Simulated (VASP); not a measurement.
# LuCd (Pm-3m) in VASP: notebook, part 2 of 2

VASP 6.6.1. Earlier steps stand in the parts before.

### 4 Vibrations by perturbation theory, PBEsol

This run uses another cell than the first one, of 23.50 Å³/atom.

Input file INCAR:

```
SYSTEM = LuCd
PREC = Accurate ; ENCUT = 520
EDIFF = 1E-8 ; ISMEAR = -1
SIGMA = 0.1 ; LREAL = .False.
LASPH = .True. ; NELM = 80
ALGO = Normal ; ISIF = 2
LWAVE = .False. ; LCHARG = .False.
GGA = PS ; NBANDS = 26
IBRION = 8 ; NSW = 1
```

Input file KPOINTS:

```
Automatic mesh
0
Gamma
  10 10 10
  0 0 0
```

Input file POSCAR:

```
LuCd
1.0
    3.6085899950      0.0000000000      0.0000000000
    0.0000000000      3.6085899950      0.0000000000
    0.0000000000      0.0000000000      3.6085899950
Lu Cd
1 1
Direct
    0.5000000000      0.5000000000      0.5000000000
    0.0000000000      0.0000000000      0.0000000000
```

Potentials or basis: VASP PAW PBE potentials, release 64 (Lu, Cd).

Run with:

```sh
$ cat potpaw_PBE.64/Lu/POTCAR potpaw_PBE.64/Cd/POTCAR > POTCAR
$ mpirun -np 1 vasp_std > vasp.out
```

OUTCAR:

```text
SYSTEM = LuCd
   PREC = Accurate
   ENCUT = 520
   EDIFF = 1E-8
   ISMEAR = -1
   LREAL = .False.
   LASPH = .True.
   NELM = 80
   ISIF = 2
   GGA = PS
   IBRION = 8
   NSW = 1

 ion  position               nearest neighbor table
   1  0.500  0.500  0.500-   2 3.13   2 3.13   2 3.13   2 3.13   2 3.13   2 3.13   2 3.13   2 3.13

   2  0.000  0.000  0.000-   1 3.13   1 3.13   1 3.13   1 3.13   1 3.13   1 3.13   1 3.13   1 3.13

  LATTYP: Found a simple cubic cell.
 ALAT       =     3.6085899950

  Lattice vectors:

 A1 = (   3.6085899950,   0.0000000000,   0.0000000000)
 A2 = (   0.0000000000,   3.6085899950,   0.0000000000)
 A3 = (   0.0000000000,   0.0000000000,   3.6085899950)

Analysis of symmetry for initial positions (statically):
=====================================================================
 Subroutine PRICEL returns:
 Original cell was already a primitive cell.

 Routine SETGRP: Setting up the symmetry group for a
 simple cubic supercell.

[... 925 lines left out ...]
 -----------------------------------------------------------------------------
    -0.03378  0.00000  0.00000
     0.00000  0.01880 -0.00000
    -0.00000 -0.00000  0.01880

 INTERNAL STRAIN TENSOR FOR ION    2 for displacements in x,y,z  (eV/Angst):
          X           Y           Z          XY          YZ          ZX
  --------------------------------------------------------------------------------
  x     0.00000     0.00000     0.00000     0.00000     0.00000     0.00000
  y     0.00000     0.00000     0.00000     0.00000     0.00000     0.00000
  z     0.00000     0.00000     0.00000     0.00000     0.00000     0.00000

 SECOND DERIVATIVES (NOT SYMMETRIZED)
 ------------------------------------
               1X          1Y          1Z          2X          2Y          2Z
  1X    -3.542355    0.000000   -0.000000    3.542355   -0.000000    0.000000
  1Y     0.000000   -3.542355    0.000000   -0.000000    3.542355   -0.000000
  1Z     0.000000   -0.000000   -3.542355   -0.000000    0.000000    3.542355
  2X     3.459590   -0.000000    0.000000   -3.459590    0.000000    0.000000
  2Y    -0.000000    3.459590    0.000000    0.000000   -3.459590   -0.000000
  2Z     0.000000    0.000000    3.459590   -0.000000   -0.000000   -3.459590

 Eigenvectors and eigenvalues of the dynamical matrix
 ----------------------------------------------------

   1 f  =    3.531321 THz    22.187944 2PiTHz  117.792189 cm-1    14.604364 meV
             X         Y         Z           dx          dy          dz
      1.804295  1.804295  1.804295     0.629930   -0.000000   -0.000000
      0.000000  0.000000  0.000000    -0.776652    0.000000    0.000000
[... 21 lines left out ...]
   6 f/i=    0.020422 THz     0.128316 2PiTHz    0.681207 cm-1     0.084459 meV
             X         Y         Z           dx          dy          dz
      1.804295  1.804295  1.804295    -0.776652   -0.000000    0.000000
      0.000000  0.000000  0.000000    -0.629930   -0.000000    0.000000

--------------------------------------------------------------------------------------------------------

 ELASTIC MODULI CONTR FROM IONIC RELAXATION (kBar)
 Direction    XX          YY          ZZ          XY          YZ          ZX
 --------------------------------------------------------------------------------
 XX           0.0000      0.0000      0.0000      0.0000      0.0000      0.0000
 YY           0.0000      0.0000      0.0000      0.0000      0.0000      0.0000
 ZZ           0.0000      0.0000      0.0000      0.0000      0.0000      0.0000
 XY           0.0000      0.0000      0.0000      0.0000      0.0000      0.0000
 YZ           0.0000      0.0000      0.0000      0.0000      0.0000      0.0000
 ZX           0.0000      0.0000      0.0000      0.0000      0.0000      0.0000
 --------------------------------------------------------------------------------
```

OSZICAR:

```text
N       E                     dE             d eps       ncg     rms          rms(c)
DAV:   1     0.213494726062E+03    0.21349E+03   -0.16139E+04  3934   0.454E+03
DAV:   2     0.122025074907E+02   -0.20129E+03   -0.19396E+03  3184   0.509E+02
DAV:   3    -0.619911774609E+01   -0.18402E+02   -0.18125E+02  3880   0.108E+02
[... 47 lines left out ...]
RMM:   8    -0.426064325491E+00    0.57793E-05   -0.44148E-08 15065   0.698E-04    0.109E-04
RMM:   9    -0.426064403097E+00   -0.77606E-07   -0.22731E-08 15447   0.301E-04    0.139E-05
RMM:  10    -0.426064164977E+00    0.23812E-06   -0.83283E-09 15886   0.150E-04    0.587E-06
RMM:  11    -0.426064219251E+00   -0.54274E-07   -0.10160E-08 15605   0.916E-05    0.267E-06
RMM:  12    -0.426064212871E+00    0.63807E-08   -0.86565E-09 13151   0.694E-05    0.138E-06
 Linear response finished
```

stdout:

```text
POSCAR found type information on POSCAR LuCd
 POSCAR found :  2 types and       2 ions
 scaLAPACK will be used
 -----------------------------------------------------------------------------
|                                                                             |
|                                                                             |
|     You enforced a specific xc type in the INCAR file but a different       |
|     I HOPE YOU KNOW WHAT YOU ARE DOING!                                     |
|                                                                             |
 -----------------------------------------------------------------------------

 LDA part: xc-table for (Slater+PW92), standard interpolation
 POSCAR, INCAR and KPOINTS ok, starting setup
 FFT: planning ... GRIDC
 FFT: planning ... GRID_SOFT
 FFT: planning ... GRID
 WAVECAR not read
 entering main loop
 Linear response reoptimize wavefunctions to high precision
 Linear response DOF=           2
 Linear response progress:
 first order change of Fermi-energy   0.15427E-03
 force on displaced ion       1 direction 1 :  -3.542   0.000  -0.000
 Linear response progress:
 first order change of Fermi-energy  -0.11003E-03
 force on displaced ion       2 direction 1 :  -3.460  -0.000  -0.000
 Linear response finished
```

Wall time 5.4 min (1 thread of Intel Xeon Platinum 8559C (Emerald Rapids), shared host); peak memory 0.45 GiB.

What came out:

```yaml
Highest_phonon_frequency_at_Γ: 118 cm⁻¹
```

Phonon frequencies in cm⁻¹ (negative: imaginary):
```tsv
q point	frequencies
(0.000, 0.000, 0.000)	-1 -1 -1 118 118 118
```

Caveat: the PAW data sets were made with another functional, which shifts forces and pressure a little; spin-orbit coupling is left out, which moves the levels of the heavy elements.
